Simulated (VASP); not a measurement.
# LaRh3C (Pm-3m) in VASP: further runs, part 2 of 2

VASP 6.6.1. Earlier steps stand in the parts before.

## 5. Relaxation of cell and atoms, BLYP+D3(BJ)

This run uses another cell than the first one, of 15.54 Å³/atom.

Input file INCAR:

```
SYSTEM = LaRh3C
  AGGAC = 1.0
  AGGAX = 1.0
  ALDAC = 0.0
  ALDAX = 1.0
  ALGO = Normal
  EDIFF = 1E-7
  EDIFFG = -0.01
  ENCUT = 600
  GGA = B5
  IBRION = 2
  ISIF = 3
  ISMEAR = -1
  IVDW = 12
  LASPH = .TRUE.
  LCHARG = .FALSE.
  LREAL = .FALSE.
  LWAVE = .FALSE.
  NELM = 100
  NSW = 80
  PREC = Accurate
  SIGMA = 0.15
  VDW_A1 = 0.4298
  VDW_A2 = 4.2359
  VDW_S6 = 1.0
  VDW_S8 = 2.6996
```

Input file KPOINTS:

```
k-points
0
G
  5 5 5
  0 0 0
```

Input file POSCAR:

```
LaRh3C
1.0
    4.2669450000      0.0000000000      0.0000000000
    0.0000000000      4.2669450000      0.0000000000
    0.0000000000      0.0000000000      4.2669450000
La Rh C
1 3 1
Direct
    0.5000000000      0.5000000000      0.5000000000
    0.5000000000      0.0000000000      0.0000000000
    0.0000000000      0.5000000000      0.0000000000
    0.0000000000      0.0000000000      0.5000000000
    0.0000000000      0.0000000000      0.0000000000
```

The run is started by

```console
$ cat potpaw_PBE.64/La/POTCAR potpaw_PBE.64/Rh_pv/POTCAR potpaw_PBE.64/C/POTCAR > POTCAR
$ mpirun -np 1 vasp_std > vasp.out
```

It took 100 s on 1 thread of Intel Xeon 6975P-C (Granite Rapids), shared host; peak memory 0.24 GiB.

It converged, with:

* Free energy: -38.8592 eV
* Relaxed volume: 15.17 Å³/atom
* Relaxed cell: a = 4.233 Å, b = 4.233 Å, c = 4.233 Å, α = 90.00°, β = 90.00°, γ = 90.00°
* Space group after relaxing (to 0.1 Å): Pm-3m (No. 221)
* Energy gained by relaxing: 5.1 meV/atom
* Ionic steps: 3
* Pressure after relaxing: -0.1 GPa
* Band gap on the k mesh: zero (bands 30 and 31 overlap by 0.81 eV)
* Dispersion energy per atom: -1.207 eV

Step by step:
```
step  energy change (eV)  largest force (eV/Å)  pressure (GPa)  volume (Å³)
   1              0.0000                0.0000           -4.28        77.69
   2              0.0350                0.0000            7.40        73.11
   3             -0.0254                0.0000           -0.05        75.84
```

Final structure:
```cif
data_structure
_symmetry_space_group_name_H-M 'P 1'
_symmetry_Int_Tables_number 1
_cell_length_a 4.2329
_cell_length_b 4.2329
_cell_length_c 4.2329
_cell_angle_alpha 90.000
_cell_angle_beta 90.000
_cell_angle_gamma 90.000
_cell_volume 75.84
loop_
_atom_site_label
_atom_site_type_symbol
_atom_site_fract_x
_atom_site_fract_y
_atom_site_fract_z
_atom_site_occupancy
La1 La 0.50000 0.50000 0.50000 1
Rh1 Rh 0.50000 0.00000 0.00000 1
Rh2 Rh 0.00000 0.50000 0.00000 1
Rh3 Rh 0.00000 0.00000 0.50000 1
C1 C 0.00000 0.00000 0.00000 1
```

Levels at points of the mesh, in eV from the Fermi level:
```
           k point  band 28  band 29  band 30  band 31  band 32  band 33
(0.00, 0.00, 0.00)    -1.71    -0.29    -0.26    -0.26    -0.26     2.62
```

Caveat: the dispersion term is far too large for a dense solid, which distorts pressure and volume; the PAW data sets were made with another functional, which shifts forces and pressure a little; spin-orbit coupling is left out, which moves the levels of the heavy elements.

## 6. Relaxation of cell and atoms, PBEsol+D3(BJ)

This run uses another cell than the first one, of 15.54 Å³/atom.

Input file INCAR:

```
PREC = Accurate
ENCUT = 600
EDIFF = 1E-7
ISMEAR = -1
SIGMA = 0.15
LREAL = False
LASPH = True
NELM = 60
ALGO = Normal
ISIF = 3
LWAVE = False
LCHARG = False
GGA = PS
IVDW = 12
IBRION = 2
NSW = 80
EDIFFG = -0.01
```

Input file KPOINTS:

```
Automatic mesh
0
Gamma
  5 5 5
```

POSCAR is that of step 5.

Potentials or basis: VASP PAW PBE potentials, release 64 (La, Rh_pv, C).

The run is started by

```console
$ cat potpaw_PBE.64/La/POTCAR potpaw_PBE.64/Rh_pv/POTCAR potpaw_PBE.64/C/POTCAR > POTCAR
$ mpirun -np 1 vasp_std > vasp.out
```

It took 74 s on 1 thread of Intel Xeon 6975P-C (Granite Rapids), shared host; peak memory 0.25 GiB.

Results (log left out):

```
Free energy                           : -44.0730 eV
Relaxed volume                        : 14.39 Å³/atom
Relaxed cell                          : a = 4.159 Å, b = 4.159 Å, c = 4.159 Å, α = 90.00°, β = 90.00°, γ = 90.00°
Space group after relaxing (to 0.1 Å) : Pm-3m (No. 221)
Energy gained by relaxing             : 55.2 meV/atom
Ionic steps                           : 4
Pressure after relaxing               : -0.1 GPa
Band gap on the k mesh                : zero (bands 30 and 31 overlap by 0.82 eV)
Dispersion energy per atom            : -0.537 eV
```

Step by step:
| step | energy change (eV) | largest force (eV/Å) | pressure (GPa) | volume (Å³) |
| --- | --- | --- | --- | --- |
| 1 | 0.0000 | 0.0000 | -14.16 | 77.69 |
| 2 | 0.6300 | 0.0000 | 37.89 | 63.25 |
| 3 | -0.2754 | 0.0000 | -0.63 | 72.10 |
| 4 | -0.2758 | 0.0000 | -0.10 | 71.93 |

Final structure:
```
La Rh C
1.0
     4.15880    0.00000    0.00000
     0.00000    4.15880    0.00000
     0.00000    0.00000    4.15880
La Rh C
1 3 1
Cartesian
  2.0794 2.0794 2.0794
  2.0794 0.0000 0.0000
  0.0000 2.0794 0.0000
  0.0000 0.0000 2.0794
  0.0000 0.0000 0.0000
```

Levels at points of the mesh, in eV from the Fermi level:
```csv
k point,band 28,band 29,band 30,band 31,band 32,band 33
"(0.00, 0.00, 0.00)",-1.87,-0.26,-0.25,-0.25,-0.25,3.05
```

Caveat: the PAW data sets were made with another functional, which shifts forces and pressure a little; spin-orbit coupling is left out, which moves the levels of the heavy elements.

## 7. Relaxation of cell and atoms, LDA

This run uses another cell than the first one, of 15.54 Å³/atom.

Input file INCAR:

```
SYSTEM = LaRh3C
ALGO = Normal ; EDIFF = 1E-6
EDIFFG = -0.01 ; ENCUT = 600
GGA = CA ; IBRION = 2
ISIF = 3 ; ISMEAR = -1
LASPH = .True. ; LCHARG = .False.
LREAL = .False. ; LWAVE = .False.
NELM = 80 ; NSW = 80
PREC = Accurate ; SIGMA = 0.15
```

Input file KPOINTS:

```
k-points
0
Gamma
  5 5 5
  0 0 0
```

POSCAR is that of step 6.

Potentials or basis: VASP PAW LDA potentials, release 64 (La, Rh_pv, C).

The run is started by

```console
$ cat potpaw_LDA.64/La/POTCAR potpaw_LDA.64/Rh_pv/POTCAR potpaw_LDA.64/C/POTCAR > POTCAR
$ mpirun -np 1 vasp_std > vasp.out
```

OUTCAR:

```text
SYSTEM = LaRh3C
   EDIFF = 1E-6
   EDIFFG = -0.01
   ENCUT = 600
   GGA = CA
   IBRION = 2
   ISIF = 3
   ISMEAR = -1
   LASPH = .True.
   LREAL = .False.
   NELM = 80
   NSW = 80
   PREC = Accurate

 ion  position               nearest neighbor table
   1  0.500  0.500  0.500-   2 3.02   3 3.02   4 3.02   2 3.02   3 3.02   2 3.02   4 3.02   2 3.02
                             3 3.02   4 3.02   3 3.02   4 3.02
   2  0.500  0.000  0.000-   5 2.13   5 2.13   4 3.02   1 3.02   1 3.02   4 3.02   1 3.02   3 3.02
                             1 3.02   3 3.02   4 3.02   3 3.02   4 3.02   3 3.02
   3  0.000  0.500  0.000-   5 2.13   5 2.13   4 3.02   1 3.02   1 3.02   4 3.02   2 3.02   4 3.02
                             2 3.02   4 3.02   1 3.02   2 3.02   1 3.02   2 3.02
   4  0.000  0.000  0.500-   5 2.13   5 2.13   3 3.02   1 3.02   2 3.02   3 3.02   2 3.02   1 3.02
                             3 3.02   3 3.02   1 3.02   2 3.02   2 3.02   1 3.02
   5  0.000  0.000  0.000-   2 2.13   3 2.13   4 2.13   4 2.13   3 2.13   2 2.13

  LATTYP: Found a simple cubic cell.
 ALAT       =     4.2669450000

  Lattice vectors:

 A1 = (   4.2669450000,   0.0000000000,   0.0000000000)
 A2 = (   0.0000000000,   4.2669450000,   0.0000000000)
 A3 = (   0.0000000000,   0.0000000000,   4.2669450000)

Analysis of symmetry for initial positions (statically):
=====================================================================
[... 155 lines left out ...]

 number of electron      59.9999983 magnetization

 Free energy of the ion-electron system (eV)
  ---------------------------------------------------
  ext. energy  EPLUGINS =         0.00000000
  ---------------------------------------------------
  free energy    TOTEN  =       -43.57307807 eV

  energy without entropy =      -43.44250443  energy(sigma->0) =      -43.50779125

------------------------ aborting loop because EDIFF is reached ----------------------------------------

  FORCE on cell =-STRESS in cart. coord.  units (eV):
  Direction    XX          YY          ZZ          XY          YZ          ZX
  --------------------------------------------------------------------------------------
  -------------------------------------------------------------------------------------
  Total       -6.1187232     -6.1187232     -6.1187232     -0.0000000      0.0000000     -0.0000000
  in kB     -126.1886381   -126.1886381   -126.1886381     -0.0000000      0.0000000     -0.0000000
  external PRESSURE =    -126.1886381 kB  Pullay stress =       0.0000000 kB
[... 104 lines left out ...]
--------------------------------------- Ionic step        4  -------------------------------------------

 number of electron      60.0000015 magnetization

 Free energy of the ion-electron system (eV)
  ---------------------------------------------------
  ext. energy  EPLUGINS =         0.00000000
  ---------------------------------------------------
  free energy    TOTEN  =       -43.78888510 eV

  energy without entropy =      -43.67502735  energy(sigma->0) =      -43.73195622

 E-fermi :  11.6201     XC(G=0): -13.2217

 val. band max:       11.5640090782   @ k =   0.2000   0.0000   0.0000
 cond. band min:      11.8909630479   @ k =   0.4000   0.0000   0.0000
 fundamental gap:      0.3269539697
 Fermi energy:        11.6200823616

 k-point     1 :       0.0000    0.0000    0.0000
  band No.  band energies     occupation
      1     -35.0934      2.00000
      2     -35.0934      2.00000
      3     -35.0934      2.00000
      4     -34.5434      2.00000
      5     -34.5434      2.00000
      6     -34.5434      2.00000
[... 411 lines left out ...]
  FREE ENERGIE OF THE ION-ELECTRON SYSTEM (eV)
  ---------------------------------------------------
  free  energy   TOTEN  =       -43.7888850964 eV

  energy  without entropy=      -43.6750273489  energy(sigma->0) =      -43.73195622

 reached required accuracy - stopping structural energy minimisation
```

OSZICAR:

```text
N       E                     dE             d eps       ncg     rms          rms(c)
DAV:   1     0.688697239651E+03    0.68870E+03   -0.35313E+04   936   0.293E+03
DAV:   2     0.507973107655E+02   -0.63790E+03   -0.61744E+03   724   0.581E+02
DAV:   3    -0.357221257395E+02   -0.86519E+02   -0.81059E+02  1020   0.173E+02
DAV:   4    -0.457361700994E+02   -0.10014E+02   -0.96763E+01  1272   0.602E+01
[... 49 lines left out ...]
DAV:   3    -0.437889460166E+02    0.83604E-03   -0.42250E-03   976   0.530E-01    0.670E-02
DAV:   4    -0.437888903512E+02    0.55665E-04   -0.71664E-04  1172   0.185E-01    0.255E-02
DAV:   5    -0.437888842486E+02    0.61026E-05   -0.43300E-05   948   0.424E-02    0.167E-02
DAV:   6    -0.437888851972E+02   -0.94862E-06   -0.13192E-05   972   0.300E-02    0.823E-03
DAV:   7    -0.437888850964E+02    0.10076E-06   -0.40391E-06   748   0.135E-02
   4 F= -.43788885E+02 E0= -.43731956E+02  d E =-.215807E+00
```

It took 57 s on 1 thread of Intel Xeon 6975P-C (Granite Rapids), shared host; peak memory 0.2 GiB.

Results:

- Free energy: -43.7889 eV
- Relaxed volume: 14.51 Å³/atom
- Relaxed cell: a = 4.171 Å, b = 4.171 Å, c = 4.171 Å, α = 90.00°, β = 90.00°, γ = 90.00°
- Space group after relaxing (to 0.1 Å): Pm-3m (No. 221)
- Energy gained by relaxing: 43.2 meV/atom
- Ionic steps: 4
- Pressure after relaxing: -0.1 GPa
- Band gap on the k mesh: zero (bands 30 and 31 overlap by 0.81 eV)

The path:
| step | energy change (eV) | largest force (eV/Å) | pressure (GPa) | volume (Å³) |
| --- | --- | --- | --- | --- |
| 1 | 0.0000 | 0.0000 | -12.62 | 77.69 |
| 2 | 0.4927 | 0.0000 | 32.29 | 64.72 |
| 3 | -0.2155 | 0.0000 | -0.51 | 72.72 |
| 4 | -0.2158 | 0.0000 | -0.09 | 72.57 |

Final structure:
```yaml
crystal:
  lattice:
    - [4.17121, 0.00000, 0.00000]
    - [0.00000, 4.17121, 0.00000]
    - [0.00000, 0.00000, 4.17121]
  atoms:
    - { symbol: La, position: [0.50000, 0.50000, 0.50000] }
    - { symbol: Rh, position: [0.50000, 0.00000, 0.00000] }
    - { symbol: Rh, position: [0.00000, 0.50000, 0.00000] }
    - { symbol: Rh, position: [0.00000, 0.00000, 0.50000] }
    - { symbol: C, position: [0.00000, 0.00000, 0.00000] }
```

Caveat: spin-orbit coupling is left out, which moves the levels of the heavy elements.

## 8. Overview

| task | level | potentials or basis | cell | cutoff (eV) | gap on the mesh (eV) | pressure (GPa) | relaxed volume (Å³/atom) |
| --- | --- | --- | --- | --- | --- | --- | --- |
| single point | PBEsol+D3(BJ) | VASP PAW PBE potentials, release 64 (La, Rh_pv, C) | a = 4.159 Å, 5 atoms | 520 | none | -0.1 | - |
| single point | LDA | VASP PAW LDA potentials, release 64 (La, Rh_pv, C) | a = 4.169 Å, 5 atoms | 520 | none | 0.4 | - |
| single point | BLYP+D3(BJ) | VASP PAW PBE potentials, release 64 (La, Rh_pv, C) | a = 4.232 Å, 5 atoms | 520 | none | 0.2 | - |
| relaxation of cell and atoms | BLYP+D3(BJ) | VASP PAW PBE potentials, release 64 (La, Rh_pv, C) | relaxed from a = 4.267 Å, 5 atoms | 600 | none | -0.1 | 15.17 |
| relaxation of cell and atoms | PBEsol+D3(BJ) | VASP PAW PBE potentials, release 64 (La, Rh_pv, C) | relaxed from a = 4.267 Å, 5 atoms | 600 | none | -0.1 | 14.39 |
| relaxation of cell and atoms | LDA | VASP PAW LDA potentials, release 64 (La, Rh_pv, C) | relaxed from a = 4.267 Å, 5 atoms | 600 | none | -0.1 | 14.51 |

Alike in all rows: no spin polarisation; k mesh 5 × 5 × 5; smearing fermi-dirac 0.15 eV.

Caveats: spin-orbit coupling is left out, which moves the levels of the heavy elements; the PAW data sets were made with another functional, which shifts forces and pressure a little (at least some runs); the dispersion term is far too large for a dense solid, which distorts pressure and volume (at least some runs).

Total energies depend on the potentials used, so only differences within one code and one set of settings carry meaning.

The gap in the log of VASP goes by the Fermi energy; the results here count the filled bands.